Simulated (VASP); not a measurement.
# A VASP study of VN (Uakitite) (PBE + D3(BJ) + U): structure first, properties next, part 8 of 10

What structure does VN (Uakitite) take at this level, and what are its properties? Left out of this account: 1 further run (relaxation: it shows nothing beyond the runs told). The start is a cell from a database of measured crystal structures.

VASP 6.6.1, plane waves and PAW; the level of theory is named at each step.

Still holding for the runs below: The magnetic order is the lowest of the few collinear ones that converged above; longer or canted patterns were not tried. The cell is doubled for it, so bands and modes from the zone boundary of the chemical cell fold onto Γ and the labels are those of the larger cell.

So far, gap on the k-mesh (eV): step 3 (magnetic order: antiferromagnetic, q = (0, 0, 1/2)) 0.466; step 6 (full relaxation (PBE + D3(BJ) + U)) 0.868; step 7 (second relaxation) 0.873; step 8 (density, ELF and potential (PBE + D3(BJ) + U)) 0.873. The relaxed cell has a = 3.021, c = 7.321 Å (conventional setting).

**10. Density of states (PBE + D3(BJ) + U)**

Level of this step: PBE with D3(BJ), DFT+U (V d 4 eV), spin-polarised from an antiferromagnetic start; plane waves and PAW (V_sv, N) (VASP).

Here the states are counted by energy and projected on the atoms. The mesh is finer than in the run before.

The input, INCAR:

```
SYSTEM = VN
PREC = Accurate
ENCUT = 520
EDIFF = 1E-06
NELM = 100
ISMEAR = -5
SIGMA = 0.05
LREAL = .FALSE.
ALGO = Normal
GGA = PE
IVDW = 12
NBANDS = 34
ISPIN = 2
MAGMOM = 1.819 -1.819 0 0
LDAU = .TRUE.
LDAUTYPE = 2
LDAUL = 2 -1
LDAUU = 4 0
LDAUJ = 0 0
LDAUPRINT = 1
LASPH = .TRUE.
LMAXMIX = 4
LORBIT = 11
LWAVE = .FALSE.
LCHARG = .FALSE.
KPAR = 4
NEDOS = 2001
```

The input, POSCAR:

```
VN
1.0
    0.0000000000      2.1362288935      2.1362288935
    2.1362288935      0.0000000000      2.1362288935
    4.2420564755      4.2420564755      0.0304013115
V N
2 2
Direct
    0.0000000000      0.0000000000      0.0000000000
    0.0000000000      0.0000000000      0.5000000000
    0.5000000000      0.5000000000      0.2500000000
    0.5000000000      0.5000000000      0.7500000000
```

The input, KPOINTS:

```
Automatic mesh
0
Gamma
13 13 13
0 0 0
```

The projector-augmented-wave data sets are V_sv and N (PBE family, release 64).

Run with:

```sh
$ mpirun -np 4 vasp_std
```

The program printed:

```text
[... set-up lines as in an earlier step ...]
 entering main loop
       N       E                     dE             d eps       ncg     rms          rms(c)
DAV:   1     0.428128100637E+03    0.42813E+03   -0.18668E+04 31456   0.120E+03
DAV:   2    -0.174579099974E+02   -0.44559E+03   -0.42033E+03 33144   0.405E+02
DAV:   3    -0.412925570768E+02   -0.23835E+02   -0.23401E+02 34834   0.102E+02
DAV:   4    -0.415596984592E+02   -0.26714E+00   -0.26701E+00 33804   0.114E+01
DAV:   5    -0.415614552753E+02   -0.17568E-02   -0.17583E-02 33530   0.992E-01    0.355E+01
DAV:   6    -0.326941875836E+02    0.88673E+01   -0.35960E+01 35428   0.553E+01    0.176E+01
DAV:   7    -0.315578453753E+02    0.11363E+01   -0.14723E+01 32112   0.306E+01    0.112E+01
DAV:   8    -0.316434404089E+02   -0.85595E-01   -0.25222E+00 32916   0.902E+00    0.412E+00
DAV:   9    -0.319692046242E+02   -0.32576E+00   -0.16412E+00 33580   0.429E+00    0.249E+00
DAV:  10    -0.321060909126E+02   -0.13689E+00   -0.14386E-01 36704   0.227E+00    0.139E+00
DAV:  11    -0.321658599703E+02   -0.59769E-01   -0.45208E-02 35216   0.115E+00    0.879E-01
DAV:  12    -0.321839953647E+02   -0.18135E-01   -0.26955E-02 36212   0.755E-01    0.348E-01
DAV:  13    -0.321882845267E+02   -0.42892E-02   -0.54792E-03 33296   0.334E-01    0.214E-01
DAV:  14    -0.321889917739E+02   -0.70725E-03   -0.22168E-03 32428   0.219E-01    0.102E-01
DAV:  15    -0.321892350963E+02   -0.24332E-03   -0.47406E-04 32736   0.166E-01    0.751E-02
DAV:  16    -0.321892396410E+02   -0.45447E-05   -0.62004E-05 37182   0.791E-02    0.256E-02
DAV:  17    -0.321892476506E+02   -0.80096E-05   -0.17038E-04 33690   0.565E-02    0.134E-02
DAV:  18    -0.321892607764E+02   -0.13126E-04   -0.22357E-05 32134   0.253E-02    0.505E-03
DAV:  19    -0.321892614185E+02   -0.64205E-06   -0.19757E-06 23204   0.777E-03
   1 F= -.33848939E+02 E0= -.33848939E+02  d E =0.000000E+00  mag=    -0.0000
```

It took 3.9 min on 4 MPI ranks of AMD EPYC 7R43, shared host; peak memory 2.1 GiB.

Parts of OUTCAR (step 10):

```text
   k-points           NKPTS =    231   k-points in BZ     NKDIM =    231   number of bands    NBANDS=     34

   NELECT =      36.0000    total number of electrons

atom =   1  type =  1  l = 2

 onsite density matrix

spin component  1

  0.6233  0.2451 -0.0512  0.2451  0.0000
  0.2451  0.6233 -0.0256 -0.2451  0.0443
 -0.0512 -0.0256  0.2558 -0.0256 -0.0000
  0.2451 -0.2451 -0.0256  0.6233 -0.0443
  0.0000  0.0443 -0.0000 -0.0443  0.2558

spin component  2

 occupancies and eigenvectors

  o =  0.0645  v =  0.0000  0.0000  0.0000  0.0000  0.0000  0.1990  0.7846 -0.0108 -0.5855  0.0430      0.0000  0.0000  0.0000  0.0000  0.0000  0.0000  0.0000  0.0000  0.0000  0.0000
  o =  0.0645  v =  0.0000  0.0000  0.0000  0.0000  0.0000 -0.7910 -0.2231  0.0430 -0.5679  0.0108      0.0000  0.0000  0.0000  0.0000  0.0000  0.0000  0.0000  0.0000  0.0000  0.0000
  o =  0.0707  v =  0.0000  0.0000  0.0000  0.0000  0.0000 -0.5774  0.5774  0.0000  0.5774 -0.0000      0.0000  0.0000  0.0000  0.0000  0.0000  0.0000  0.0000  0.0000  0.0000  0.0000
  o =  0.1330  v =  0.5774 -0.5774 -0.0000 -0.5774 -0.0000  0.0000  0.0000  0.0000  0.0000  0.0000      0.0000  0.0000  0.0000  0.0000  0.0000  0.0000  0.0000  0.0000  0.0000  0.0000
  o =  0.1974  v =  0.0000  0.0000  0.0000  0.0000  0.0000  0.0000 -0.0314  0.0000  0.0314  0.9990      0.0000  0.0000  0.0000  0.0000  0.0000  0.0000  0.0000  0.0000  0.0000  0.0000
  o =  0.1974  v =  0.0000  0.0000  0.0000  0.0000  0.0000  0.0362  0.0181  0.9990  0.0181 -0.0000      0.0000  0.0000  0.0000  0.0000  0.0000  0.0000  0.0000  0.0000  0.0000  0.0000
  o =  0.2495  v =  0.0011 -0.0707  0.0134  0.0718  0.9948  0.0000  0.0000  0.0000  0.0000  0.0000      0.0000  0.0000  0.0000  0.0000  0.0000  0.0000  0.0000  0.0000  0.0000  0.0000
  o =  0.2495  v = -0.0822 -0.0421 -0.9948 -0.0402  0.0134  0.0000  0.0000  0.0000  0.0000  0.0000      0.0000  0.0000  0.0000  0.0000  0.0000  0.0000  0.0000  0.0000  0.0000  0.0000
  o =  0.8747  v = -0.0903 -0.7443  0.0112  0.6540 -0.1001  0.0000  0.0000  0.0000  0.0000  0.0000      0.0000  0.0000  0.0000  0.0000  0.0000  0.0000  0.0000  0.0000  0.0000  0.0000
  o =  0.8747  v =  0.8073  0.3254 -0.1001  0.4819 -0.0112  0.0000  0.0000  0.0000  0.0000  0.0000      0.0000  0.0000  0.0000  0.0000  0.0000  0.0000  0.0000  0.0000  0.0000  0.0000

atom =   2  type =  1  l = 2

 onsite density matrix

spin component  1

spin component  2

 occupancies and eigenvectors

  o =  0.0645  v = -0.7907 -0.5689  0.0430 -0.2218 -0.0109  0.0000  0.0000  0.0000  0.0000  0.0000      0.0000  0.0000  0.0000  0.0000  0.0000  0.0000  0.0000  0.0000  0.0000  0.0000
  o =  0.0645  v = -0.2004  0.5846  0.0109 -0.7850  0.0430  0.0000  0.0000  0.0000  0.0000  0.0000      0.0000  0.0000  0.0000  0.0000  0.0000  0.0000  0.0000  0.0000  0.0000  0.0000
  o =  0.0707  v =  0.5774 -0.5774  0.0000 -0.5774  0.0000  0.0000  0.0000  0.0000  0.0000  0.0000      0.0000  0.0000  0.0000  0.0000  0.0000  0.0000  0.0000  0.0000  0.0000  0.0000
  o =  0.1330  v =  0.0000  0.0000  0.0000  0.0000  0.0000  0.5774 -0.5774  0.0000 -0.5774  0.0000      0.0000  0.0000  0.0000  0.0000  0.0000  0.0000  0.0000  0.0000  0.0000  0.0000
  o =  0.1974  v = -0.0362 -0.0181 -0.9990 -0.0181 -0.0000  0.0000  0.0000  0.0000  0.0000  0.0000      0.0000  0.0000  0.0000  0.0000  0.0000  0.0000  0.0000  0.0000  0.0000  0.0000
  o =  0.1974  v =  0.0000 -0.0314 -0.0000  0.0314  0.9990  0.0000  0.0000  0.0000  0.0000  0.0000      0.0000  0.0000  0.0000  0.0000  0.0000  0.0000  0.0000  0.0000  0.0000  0.0000
  o =  0.2495  v =  0.0000  0.0000  0.0000  0.0000  0.0000 -0.0820 -0.0356 -0.9920 -0.0464 -0.0755      0.0000  0.0000  0.0000  0.0000  0.0000  0.0000  0.0000  0.0000  0.0000  0.0000
  o =  0.2495  v =  0.0000  0.0000  0.0000  0.0000  0.0000 -0.0062 -0.0741 -0.0755  0.0679  0.9920      0.0000  0.0000  0.0000  0.0000  0.0000  0.0000  0.0000  0.0000  0.0000  0.0000
  o =  0.8747  v =  0.0000  0.0000  0.0000  0.0000  0.0000  0.7718  0.6055 -0.0957  0.1663  0.0314      0.0000  0.0000  0.0000  0.0000  0.0000  0.0000  0.0000  0.0000  0.0000  0.0000
  o =  0.8747  v =  0.0000  0.0000  0.0000  0.0000  0.0000  0.2536 -0.5416 -0.0314  0.7951 -0.0957      0.0000  0.0000  0.0000  0.0000  0.0000  0.0000  0.0000  0.0000  0.0000  0.0000

 E-fermi :   9.5922

 spin component 1
 k-point     1 :       0.0000    0.0000    0.0000
  band No.  band energies     occupation
    ...
     14       7.6882      1.00000
     15       7.6885      1.00000
     16       8.9431      1.00000
     17       8.9431      1.00000
     18       9.0242      1.00000
     19      10.4299      0.00000
     20      11.2837      0.00000
     21      11.2839      0.00000
     22      13.1881      0.00000
     23      13.2397      0.00000
    ...

 k-point     2 :       0.0769    0.0000   -0.0000
  band No.  band energies     occupation
    ...
     14       7.4017      1.00000
     15       7.5655      1.00000
     16       8.5889      1.00000
     17       8.7721      1.00000
     18       8.8032      1.00000
     19      10.5759      0.00000
     20      11.6815      0.00000
     21      11.7379      0.00000
     22      13.0014      0.00000
     23      13.2367      0.00000
    ...

 Edisp (eV)   -1.65968

  Total      -0.00606    -0.00606    -0.00606    -0.00126     0.00126     0.00126
  in kB      -0.25169    -0.25169    -0.25169    -0.05247     0.05247     0.05247
  external pressure =       -0.25 kB  Pullay stress =        0.00 kB

 POSITION                                       TOTAL-FORCE (eV/Angst)
 -----------------------------------------------------------------------------------
      0.00000      0.00000      0.00000         0.000000     -0.000000     -0.000000
      2.12103      2.12103      0.01520        -0.000000      0.000000      0.000000
      2.12863      2.12863      2.14383        -0.000000     -0.000000      0.000000
      4.24966      4.24966      2.15903         0.000000     -0.000000      0.000000
 -----------------------------------------------------------------------------------
    total drift:                                0.000000     -0.000000     -0.000000

  FREE ENERGIE OF THE ION-ELECTRON SYSTEM (eV)
  ---------------------------------------------------
  free  energy   TOTEN  =       -33.8489390688 eV

  energy  without entropy=      -33.8489390688  energy(sigma->0) =      -33.84893907

[... 10 parts as in an earlier step ...]

[... 9 further parts left out ...]
```

This step gave:

```
SCF cycles           : 19
irreducible k-points : 231
Fermi energy         : 9.592 eV
pressure             : -0.02517 GPa
valence top at k     : -0.2308, 0.2308, 0
gap on the k-mesh    : 0.8688 eV
```

The density of states has structure finer than the step of the table below, so its rows give means over 0.5 eV, whole bins alone (the curve runs from -12.0 to 5.00 eV). Peaks (eV: height): total -3.54: 6.51, 1.81: 8.74, 4.25: 6.54, 4.81: 6.82; V d 1.81: 6.85, 2.75: 3.87, 4.43: 5.16, 4.81: 5.83; N p -5.13: 1.16, -4.10: 1.57, -3.45: 2.53, -0.26: 0.914; V p -5.04: 0.306, -4.20: 0.223, -3.45: 0.165, -0.26: 0.079; V s -5.79: 0.191, -5.32: 0.170, 1.81: 0.0916, 4.72: 0.0836.

States under -12.0 eV and over 5.0 eV are left out; both spin channels agree and are summed. Table of density of states by energy, zero at the valence-band top; means over each step; values in states/eV/cell:

| energy (eV) | total | V d | N p | V p | V s | N s |
| --- | --- | --- | --- | --- | --- | --- |
| -7.5 | 0 | 0 | 0 | 0 | 0 | 0 |
| -7.0 | 0.121 | 0.0246 | 0.0327 | 8.6e-4 | 0.0158 | 5.4e-4 |
| -6.5 | 0.652 | 0.132 | 0.182 | 0.00997 | 0.0757 | 0.00451 |
| -6.0 | 1.57 | 0.334 | 0.455 | 0.0392 | 0.149 | 0.0143 |
| -5.5 | 2.12 | 0.402 | 0.672 | 0.0848 | 0.158 | 0.0256 |
| -5.0 | 2.60 | 0.420 | 0.874 | 0.195 | 0.100 | 0.0241 |
| -4.5 | 1.67 | 0.394 | 0.555 | 0.0955 | 0.0411 | 0.0128 |
| -4.0 | 3.61 | 1.08 | 1.24 | 0.157 | 0.0330 | 0.00923 |
| -3.5 | 5.44 | 1.67 | 2.09 | 0.144 | 0.0448 | 0.00857 |
| -3.0 | 3.36 | 1.02 | 1.29 | 0.108 | 0.0224 | 0.00626 |
| -2.5 | 2.10 | 0.651 | 0.810 | 0.0729 | 0.00893 | 0.00325 |
| -2.0 | 0.737 | 0.289 | 0.250 | 0.0203 | 0.00284 | 0.00157 |
| -1.5 | 1.21 | 0.705 | 0.250 | 0.0202 | 0.0101 | 0.00266 |
| -1.0 | 2.41 | 1.45 | 0.501 | 0.0309 | 0.0339 | 0.0120 |
| -0.5 | 3.47 | 2.32 | 0.670 | 0.0456 | 0.0264 | 0.00464 |
| 0.0 | 0.947 | 0.585 | 0.217 | 0.0221 | 0.00306 | 7.7e-4 |
| 0.5 | 0 | 0 | 0 | 0 | 0 | 0 |
| 1.0 | 0.0954 | 0.0752 | 0.00614 | 3.0e-6 | 4.1e-4 | 1.4e-4 |
| 1.5 | 1.29 | 0.987 | 0.121 | 0.00270 | 0.0126 | 0.00485 |
| 2.0 | 2.87 | 2.32 | 0.219 | 0.00788 | 0.0246 | 0.00510 |
| 2.5 | 2.63 | 2.15 | 0.133 | 0.00939 | 0.0130 | 0.0192 |
| 3.0 | 3.59 | 2.92 | 0.213 | 0.0201 | 0.0250 | 0.0357 |
| 3.5 | 2.81 | 2.20 | 0.222 | 0.0236 | 0.0352 | 0.0521 |
| 4.0 | 4.32 | 3.38 | 0.366 | 0.0273 | 0.0464 | 0.116 |
| 4.5 | 4.79 | 3.86 | 0.372 | 0.0266 | 0.0465 | 0.0890 |

The gap on this mesh is 0.87 eV. In the top eV of the valence band the largest shares in the PAW spheres are V d 65 % and N p 20 %; in the lowest eV of the conduction band, V d 78 % and N p 9 %. The rest lies in smaller channels or between the spheres.

(Continued in part 9 of 10.)

[Lines on the potential files, build, host, timing and source positions are cut from VASP's logs without a mark.]

[Logs are printed without paths, hosts, clocks, repeated set-up lines and the standing remarks that a program may print on its own settings, such as how far it seeks lower states.]

[Hosts, paths, dates, database ids (printed as entryN), source tags and the programs' standing remarks are cut or masked in the printed files.]

[A measured line is paired with the nearest computed mode of its activity, which favours agreement.]

[In band tables of VASP the shares of atoms and orbitals are scaled to a sum of 1 inside the atoms' spheres.]
